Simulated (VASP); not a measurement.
# LiPb (Pm-3m) in VASP: notebook

One crystal, LiPb, is run at these levels: r2SCAN; tasks: single point, relaxation of cell and atoms.

Program: VASP 6.6.1. These are calculated values, not measurements. Logs are shortened: lines on timing, memory, paths and dates and some standing lists are left out, and cuts for length are marked.

## 1. The structure

The structure is cubic, space group Pm-3m (No. 221). Conventional cell: a = 3.543 Å, b = 3.543 Å, c = 3.543 Å, α = 90.00°, β = 90.00°, γ = 90.00°. Li (site symmetry m-3m) has 8 Pb at 3.07 Å as nearest neighbours. Pb (site symmetry m-3m) has 8 Li at 3.07 Å as nearest neighbours.

The cell comes from a database or a generator and needn't be the stable form of this composition.

## 2. Single point, r2SCAN

File POSCAR:

```
LiPb
1.0
    3.5430790682      0.0000000000      0.0000000000
    0.0000000000      3.5430790682      0.0000000000
    0.0000000000      0.0000000000      3.5430790682
Li Pb
1 1
Direct
    0.0000000000      0.0000000000      0.0000000000
    0.5000000000      0.5000000000      0.5000000000
```

File INCAR.step1:

```
PREC = Accurate ; ENCUT = 520
ISMEAR = -1 ; SIGMA = 0.05
LREAL = False ; LASPH = True
NELM = 100 ; NBANDS = 16
GGA = PE ; ALGO = Normal
EDIFF = 1E-4 ; LWAVE = True
LCHARG = False
```

File INCAR.step2:

```
PREC = Accurate ; ENCUT = 520
EDIFF = 1E-6 ; ISMEAR = -1
SIGMA = 0.05 ; LREAL = False
LASPH = True ; NELM = 100
ALGO = Normal ; ISIF = 2
LWAVE = False ; LCHARG = False
METAGGA = R2SCAN ; LMIXTAU = True
NBANDS = 16 ; ISTART = 1
```

File KPOINTS:

```
regular mesh
0
Gamma
  11 11 11
```

Potentials or basis: VASP PAW PBE potentials, release 64 (Li_sv, Pb_d).

Launch:

```bash
> cat potpaw_PBE.64/Li_sv/POTCAR potpaw_PBE.64/Pb_d/POTCAR > POTCAR
> cp INCAR.step1 INCAR
> mpirun -np 1 vasp_std > vasp.out
> cp INCAR.step2 INCAR
> mpirun -np 1 vasp_std > vasp.out
```

OUTCAR:

```text
PREC = Accurate
   ENCUT = 520
   EDIFF = 1E-6
   ISMEAR = -1
   LREAL = False
   LASPH = True
   NELM = 100
   ISIF = 2
   METAGGA = R2SCAN
   ISTART = 1

 ion  position               nearest neighbor table
   1  0.000  0.000  0.000-   2 3.07   2 3.07   2 3.07   2 3.07   2 3.07   2 3.07   2 3.07   2 3.07

   2  0.500  0.500  0.500-   1 3.07   1 3.07   1 3.07   1 3.07   1 3.07   1 3.07   1 3.07   1 3.07

  LATTYP: Found a simple cubic cell.
 ALAT       =     3.5430790682

  Lattice vectors:

 A1 = (   3.5430790682,   0.0000000000,   0.0000000000)
 A2 = (   0.0000000000,   3.5430790682,   0.0000000000)
 A3 = (   0.0000000000,   0.0000000000,   3.5430790682)

Analysis of symmetry for initial positions (statically):
=====================================================================
 Subroutine PRICEL returns:
 Original cell was already a primitive cell.

 Routine SETGRP: Setting up the symmetry group for a
 simple cubic supercell.

 Subroutine GETGRP returns: Found 48 space group operations
 (whereof 48 operations were pure point group operations)
 out of a pool of 48 trial point group operations.

The static configuration has the point symmetry O_h .

Analysis of symmetry for dynamics (positions and initial velocities):
=====================================================================
 Subroutine PRICEL returns:
 Original cell was already a primitive cell.

 Routine SETGRP: Setting up the symmetry group for a
 simple cubic supercell.

 Subroutine GETGRP returns: Found 48 space group operations
 (whereof 48 operations were pure point group operations)
 out of a pool of 48 trial point group operations.

The dynamic configuration has the point symmetry O_h .

 Subroutine INISYM returns: Found 48 space group operations
 (whereof 48 operations are pure point group operations),
 and found     1 'primitive' translations

----------------------------------------------------------------------------------------

                                     Primitive cell

  volume of cell :      44.4777

  direct lattice vectors                    reciprocal lattice vectors
     3.543079068  0.000000000  0.000000000     0.282240385  0.000000000  0.000000000
     0.000000000  3.543079068  0.000000000     0.000000000  0.282240385  0.000000000
     0.000000000  0.000000000  3.543079068     0.000000000  0.000000000  0.282240385

  length of vectors
     3.543079068  3.543079068  3.543079068     0.282240385  0.282240385  0.282240385

  position of ions in fractional coordinates (direct lattice)
     0.000000000  0.000000000  0.000000000
     0.500000000  0.500000000  0.500000000

  ion indices of the primitive-cell ions
   primitive index   ion index
                 1           1
                 2           2

----------------------------------------------------------------------------------------

 KPOINTS: regular mesh

Automatic generation of k-mesh.
 Grid dimensions read from file:
 generate k-points for:   11   11   11

 Generating k-lattice:

  Cartesian coordinates                     Fractional coordinates (reciprocal lattice)
     0.025658217  0.000000000  0.000000000     0.090909091  0.000000000  0.000000000
     0.000000000  0.025658217  0.000000000     0.000000000  0.090909091  0.000000000
     0.000000000  0.000000000  0.025658217     0.000000000  0.000000000  0.090909091

  Length of vectors
     0.025658217  0.025658217  0.025658217

  Shift w.r.t. Gamma in fractional coordinates (k-lattice)
     0.000000000  0.000000000  0.000000000

 Subroutine IBZKPT returns following result:
 ===========================================

 Found     56 irreducible k-points:

 Following reciprocal coordinates:
            Coordinates               Weight
  0.000000  0.000000  0.000000      1.000000
  0.090909  0.000000  0.000000      6.000000
  0.181818  0.000000  0.000000      6.000000
  0.272727  0.000000  0.000000      6.000000
  0.363636  0.000000  0.000000      6.000000
  0.454545  0.000000  0.000000      6.000000
[... 16 lines left out ...]
  0.181818  0.090909  0.090909     24.000000
  0.272727  0.090909  0.090909     24.000000
 [... further k-points ...]
   k-points           NKPTS =     56   k-points in BZ     NKDIM =     56   number of bands    NBANDS=     16
   number of dos      NEDOS =    301   number of ions     NIONS =      2
   total plane-waves  NPLWV =  21952
   dimension x,y,z NGX =    28 NGY =   28 NGZ =   28
   dimension x,y,z NGXF=    56 NGYF=   56 NGZF=   56
   ions per type =               1   1
   NGX,Y,Z   is equivalent  to a cutoff of  13.14, 13.14, 13.14 a.u.
   NGXF,Y,Z  is equivalent  to a cutoff of  26.28, 26.28, 26.28 a.u.
 SYSTEM =  unknown system
   PREC   = accura    normal or accurate (medium, high low for compatibility)
   ISTART =      1    job   : 0-new  1-cont  2-samecut
   ICHARG =      0    charge: 1-file 2-atom 10-const
   ISPIN  =      1    spin polarized calculation?
   LNONCOLLINEAR =      F non collinear calculations
   LSORBIT =      F    spin-orbit coupling
   LASPH  =      T    aspherical Exc in radial PAW
   ENCUT  =  520.0 eV  38.22 Ry    6.18 a.u.   6.59  6.59  6.59*2*pi/ulx,y,z
   NELM   =    100;   NELMIN=  2; NELMDL=  0     # of ELM steps
   EDIFF  = 0.1E-05   stopping-criterion for ELM
   LREAL  =      F    real-space projection
   EDIFFG = 0.1E-04   stopping-criterion for IOM
   NSW    =      0    number of steps for IOM
   IBRION =     -1    ionic relax: 0-MD 1-quasi-New 2-CG
   NFREE  =      0    steps in history (QN), initial steepest desc. (CG)
   ISIF   =      2    stress and relaxation
   ISYM   =      2    0-nonsym 1-usesym 2-fastsym
   POTIM  = 0.5000    time-step for ionic-motion
   TEBEG  =    0.0;   TEEND  =   0.0 temperature during run
   PSTRESS=    0.0 pullay stress
   NELECT =      17.0000    total number of electrons
   NUPDOWN=      -1.0000    fix difference up-down
   EMIN   =  10.00;   EMAX   =-10.00  energy-range for DOS
   EFERMI =   0.00;   METHOD = LEGACY
   ISMEAR =    -1;   SIGMA  =   0.05  broadening in eV -4-tet -1-fermi 0-gaus
   EFERMI_NEDOS =   21; number of points for ismear=-14 and -15
   IALGO  =     38    algorithm
   IMIX   =      4    mixing-type and parameters
     AMIX     =   0.40;   BMIX     =  1.00
     AMIX_MAG =   1.60;   BMIX_MAG =  1.00
  volume/ion in A,a.u.               =      22.24       150.08
  Fermi-wavevector in a.u.,A,eV,Ry     =   1.188074  2.245135 19.204905  1.411521
  Thomas-Fermi vector in A             =   2.324212
   LORBIT       =      0    0 simple, 1 ext, 2 COOP (PROOUT), +10 PAW based schemes
   METAGGA = R2SCAN    functional components
   LHFCALC =     F    Hartree Fock is set to
   AEXX    =    0.0000 exact exchange contribution
   IVDW    =     0    specifies the selected vdW correction
   LEPSILON=     F    determine dielectric tensor
   LRPA    =     F    only Hartree local field effects (RPA)
 non-spin polarized calculation
  energy-cutoff  :      520.00
  volume of cell :       44.48
 maximum number of plane-waves:      1219
 NGX is ok and might be reduce to    28
   NGX = 13   NGY = 13   NGZ = 13

 number of electron      17.0000013 magnetization

 Free energy of the ion-electron system (eV)
  ---------------------------------------------------
  ext. energy  EPLUGINS =         0.00000000
  ---------------------------------------------------
  free energy    TOTEN  =       -59.32282171 eV

  energy without entropy =      -59.31567916  energy(sigma->0) =      -59.31925044

 E-fermi :   5.4417     XC(G=0): -10.1692

 val. band max:        5.4368644679   @ k =   0.1818   0.1818   0.0000
 cond. band min:       5.4485195311   @ k =   0.4545   0.2727   0.1818
 fundamental gap:      0.0116550632
 Fermi energy:         5.4416541694

 k-point     1 :       0.0000    0.0000    0.0000
  band No.  band energies     occupation
      1     -43.0477      2.00000
      2     -12.0085      2.00000
      3     -12.0085      2.00000
      4     -11.7443      2.00000
      5     -11.7443      2.00000
      6     -11.7443      2.00000
[... 8 lines left out ...]
     15      19.3919      0.00000
     16      19.3919      0.00000

 k-point     2 :       0.0909    0.0000    0.0000
  band No.  band energies     occupation
      1     -43.0475      2.00000
      2     -12.0072      2.00000
      3     -11.9898      2.00000
      4     -11.7511      2.00000
      5     -11.7511      2.00000
      6     -11.7437      2.00000
[... 8 lines left out ...]
     15      18.8257      0.00000
     16      19.0137      0.00000

 k-point     3 :       0.1818    0.0000    0.0000
  band No.  band energies     occupation
      1     -43.0473      2.00000
      2     -12.0038      2.00000
      3     -11.9397      2.00000
      4     -11.7692      2.00000
      5     -11.7692      2.00000
      6     -11.7421      2.00000
[... 8 lines left out ...]
     15      17.4563      0.00000
     16      18.2598      0.00000

 k-point     4 :       0.2727    0.0000    0.0000
  band No.  band energies     occupation
      1     -43.0470      2.00000
      2     -11.9993      2.00000
      3     -11.8748      2.00000
      4     -11.7929      2.00000
      5     -11.7929      2.00000
      6     -11.7400      2.00000
[... 8 lines left out ...]
     15      16.8532      0.00000
     16      17.6797      0.00000

 k-point     5 :       0.3636    0.0000    0.0000
  band No.  band energies     occupation
      1     -43.0466      2.00000
      2     -11.9951      2.00000
      3     -11.8157      2.00000
      4     -11.8145      2.00000
      5     -11.8145      2.00000
      6     -11.7381      2.00000
[... 8 lines left out ...]
     15      16.4068      0.00000
     16      16.4270      0.00000

 k-point     6 :       0.4545    0.0000    0.0000
  band No.  band energies     occupation
      1     -43.0464      2.00000
      2     -11.9926      2.00000
      3     -11.8272      2.00000
      4     -11.8272      2.00000
      5     -11.7809      2.00000
      6     -11.7370      2.00000
[... 8 lines left out ...]
     15      15.4537      0.00000
     16      16.0659      0.00000

 k-point     7 :       0.0909    0.0909    0.0000
  band No.  band energies     occupation
      1     -43.0475      2.00000
      2     -11.9974      2.00000
      3     -11.9795      2.00000
      4     -11.7581      2.00000
      5     -11.7508      2.00000
      6     -11.7501      2.00000
[... 8 lines left out ...]
     15      18.4973      0.00000
     16      18.8928      0.00000

 k-point     8 :       0.1818    0.0909    0.0000
  band No.  band energies     occupation
      1     -43.0472      2.00000
      2     -11.9906      2.00000
      3     -11.9323      2.00000
      4     -11.7767      2.00000
      5     -11.7686      2.00000
      6     -11.7488      2.00000
[... 8 lines left out ...]
     15      17.3908      0.00000
     16      18.2079      0.00000

 k-point     9 :       0.2727    0.0909    0.0000
  band No.  band energies     occupation
      1     -43.0469      2.00000
      2     -11.9857      2.00000
      3     -11.8673      2.00000
      4     -11.8009      2.00000
      5     -11.7921      2.00000
      6     -11.7466      2.00000
[... 8 lines left out ...]
     15      17.0286      0.00000
     16      18.4182      0.00000
[... 172 lines left out ...]
 k-point    19 :       0.3636    0.3636    0.0000
  band No.  band energies     occupation
      1     -43.0457      2.00000
      2     -11.9049      2.00000
      3     -11.8996      2.00000
      4     -11.8062      2.00000
      5     -11.8048      2.00000
      6     -11.6842      2.00000
[... 8 lines left out ...]
     15      18.3139      0.00000
     16      18.6280      0.00000

 k-point    20 :       0.4545    0.3636    0.0000
  band No.  band energies     occupation
      1     -43.0456      2.00000
      2     -11.9185      2.00000
      3     -11.8939      2.00000
      4     -11.8178      2.00000
      5     -11.8039      2.00000
      6     -11.6511      2.00000
[... 8 lines left out ...]
     15      18.2433      0.00000
     16      18.4893      0.00000

 k-point    21 :       0.4545    0.4545    0.0000
  band No.  band energies     occupation
      1     -43.0454      2.00000
      2     -11.9350      2.00000
      3     -11.8845      2.00000
      4     -11.8162      2.00000
      5     -11.8160      2.00000
      6     -11.6186      2.00000
[... 8 lines left out ...]
     15      17.4718      0.00000
     16      18.0412      0.00000

 k-point    22 :       0.0909    0.0909    0.0909
  band No.  band energies     occupation
      1     -43.0474      2.00000
      2     -11.9783      2.00000
      3     -11.9783      2.00000
      4     -11.7581      2.00000
      5     -11.7570      2.00000
      6     -11.7570      2.00000
[... 8 lines left out ...]
     15      17.8767      0.00000
     16      17.8767      0.00000

 k-point    23 :       0.1818    0.0909    0.0909
  band No.  band energies     occupation
      1     -43.0471      2.00000
      2     -11.9750      2.00000
      3     -11.9274      2.00000
      4     -11.7763      2.00000
      5     -11.7756      2.00000
      6     -11.7556      2.00000
[... 8 lines left out ...]
     15      16.5598      0.00000
     16      17.7152      0.00000

 k-point    24 :       0.2727    0.0909    0.0909
  band No.  band energies     occupation
      1     -43.0468      2.00000
      2     -11.9706      2.00000
      3     -11.8613      2.00000
      4     -11.8003      2.00000
      5     -11.7999      2.00000
      6     -11.7534      2.00000
[... 8 lines left out ...]
     15      17.3348      0.00000
     16      18.2646      0.00000

 [... further k-points ...]
[... 5 lines left out ...]
  --------------------------------------------------------------------------------------
  -------------------------------------------------------------------------------------
  Total       -0.0469262     -0.0469262     -0.0469262     -0.0000000     -0.0000000      0.0000000
  in kB       -1.6903764     -1.6903764     -1.6903764     -0.0000000     -0.0000000      0.0000000
  external PRESSURE =      -1.6903764 kB  Pullay stress =       0.0000000 kB

 VOLUME and BASIS-vectors are now :
 -----------------------------------------------------------------------------
  energy-cutoff  :      520.00
  volume of cell :       44.48
      direct lattice vectors                 reciprocal lattice vectors
     3.543079068  0.000000000  0.000000000     0.282240385  0.000000000  0.000000000
     0.000000000  3.543079068  0.000000000     0.000000000  0.282240385  0.000000000
     0.000000000  0.000000000  3.543079068     0.000000000  0.000000000  0.282240385

 POSITION                                       TOTAL-FORCE (eV/Angst)
 -----------------------------------------------------------------------------------
      0.00000      0.00000      0.00000         0.000000      0.000000      0.000000
      1.77154      1.77154      1.77154         0.000000      0.000000      0.000000
 -----------------------------------------------------------------------------------
    total drift:                                0.000000      0.000000      0.000000

  FREE ENERGIE OF THE ION-ELECTRON SYSTEM (eV)
  ---------------------------------------------------
  free  energy   TOTEN  =       -59.3228217124 eV

  energy  without entropy=      -59.3156791628  energy(sigma->0) =      -59.31925044
```

It took 58 s on 1 thread of Intel Xeon 6975P-C (Granite Rapids), shared host; peak memory 0.19 GiB.

What came out:

* Free energy: -59.3228 eV
* Band gap on the k mesh: none (metal or under the smearing width)

Levels at points of the mesh, in eV from the Fermi level:
```csv
k point,band 5,band 6,band 7,band 8,band 9,band 10,band 11,band 12
"(0.00, 0.00, 0.00)",-17.19,-17.19,-11.02,2.46,2.46,2.46,6.33,6.81
```

Caveat: the cutoff is under 1.25 times the usual one of these potentials, so pressure, stress and relaxed cells hold a basis-set (Pulay) error; the PAW data sets were made with another functional, which shifts forces and pressure a little. The run has no spin-orbit coupling, so splittings on Pb are missing.

## 3. Relaxation of cell and atoms, r2SCAN

This run uses another cell than the first one, of 21.92 Å³/atom, 0.986 times its volume.

File POSCAR:

```
LiPb
1.0
    3.5262610000      0.0000000000      0.0000000000
    0.0000000000      3.5262610000      0.0000000000
    0.0000000000      0.0000000000      3.5262610000
Li Pb
1 1
Direct
    0.0000000000      0.0000000000      0.0000000000
    0.5000000000      0.5000000000      0.5000000000
```

File INCAR.step1:

```
  ALGO = Normal
  EDIFF = 1E-4
  ENCUT = 600
  GGA = PE
  ISMEAR = -1
  LASPH = True
  LCHARG = False
  LREAL = False
  LWAVE = True
  NELM = 100
  PREC = Accurate
  SIGMA = 0.05
```

File INCAR.step2:

```
  ALGO = Normal
  EDIFF = 1E-6
  EDIFFG = -0.01
  ENCUT = 600
  IBRION = 2
  ISIF = 3
  ISMEAR = -1
  ISTART = 1
  LASPH = True
  LCHARG = False
  LMIXTAU = True
  LREAL = False
  LWAVE = False
  METAGGA = R2SCAN
  NELM = 100
  NSW = 80
  PREC = Accurate
  SIGMA = 0.05
```

File KPOINTS:

```
k-points
0
Gamma
  11 11 11
```

Potentials or basis: VASP PAW PBE potentials, release 64 (Li_sv, Pb_d).

Launch:

```bash
> cat potpaw_PBE.64/Li_sv/POTCAR potpaw_PBE.64/Pb_d/POTCAR > POTCAR
> cp INCAR.step1 INCAR
> mpirun -np 1 vasp_std > vasp.out
> cp INCAR.step2 INCAR
> mpirun -np 1 vasp_std > vasp.out
```

Wall time 1.7 min (1 thread of Intel Xeon 6975P-C (Granite Rapids), shared host); peak memory 0.19 GiB.

It converged, with:

* Free energy: -59.3239 eV
* Relaxed volume: 22.18 Å³/atom
* Relaxed cell: a = 3.540 Å, b = 3.540 Å, c = 3.540 Å, α = 90.00°, β = 90.00°, γ = 90.00°
* Space group after relaxing (to 0.05 Å): Pm-3m (No. 221)
* Energy gained by relaxing: 0.2 meV/atom
* Ionic steps: 3
* Pressure after relaxing: 0.0 GPa
* Band gap on the k mesh: none (metal or under the smearing width)

Step by step:
```tsv
step	energy change (eV)	largest force (eV/Å)	pressure (GPa)	volume (Å³)
1	0.0000	0.0000	0.33	43.85
2	-0.0004	0.0000	0.12	44.14
3	-0.0004	0.0000	-0.05	44.36
```

Final structure:
```
Li Pb
1.0
     3.53997    0.00000    0.00000
     0.00000    3.53997    0.00000
     0.00000    0.00000    3.53997
Li Pb
1 1
Direct
  0.00000 0.00000 0.00000
  0.50000 0.50000 0.50000
```

Levels at points of the mesh, in eV from the Fermi level:
```csv
k point,band 6,band 7,band 8,band 9,band 10,band 11
"(0.00, 0.00, 0.00)",-17.19,-11.03,2.47,2.47,2.47,6.35
```

Caveat: the cutoff is under 1.25 times the usual one of these potentials, so pressure, stress and relaxed cells hold a basis-set (Pulay) error; the PAW data sets were made with another functional, which shifts forces and pressure a little. Spin-orbit coupling is left out, which matters for the levels of Pb.
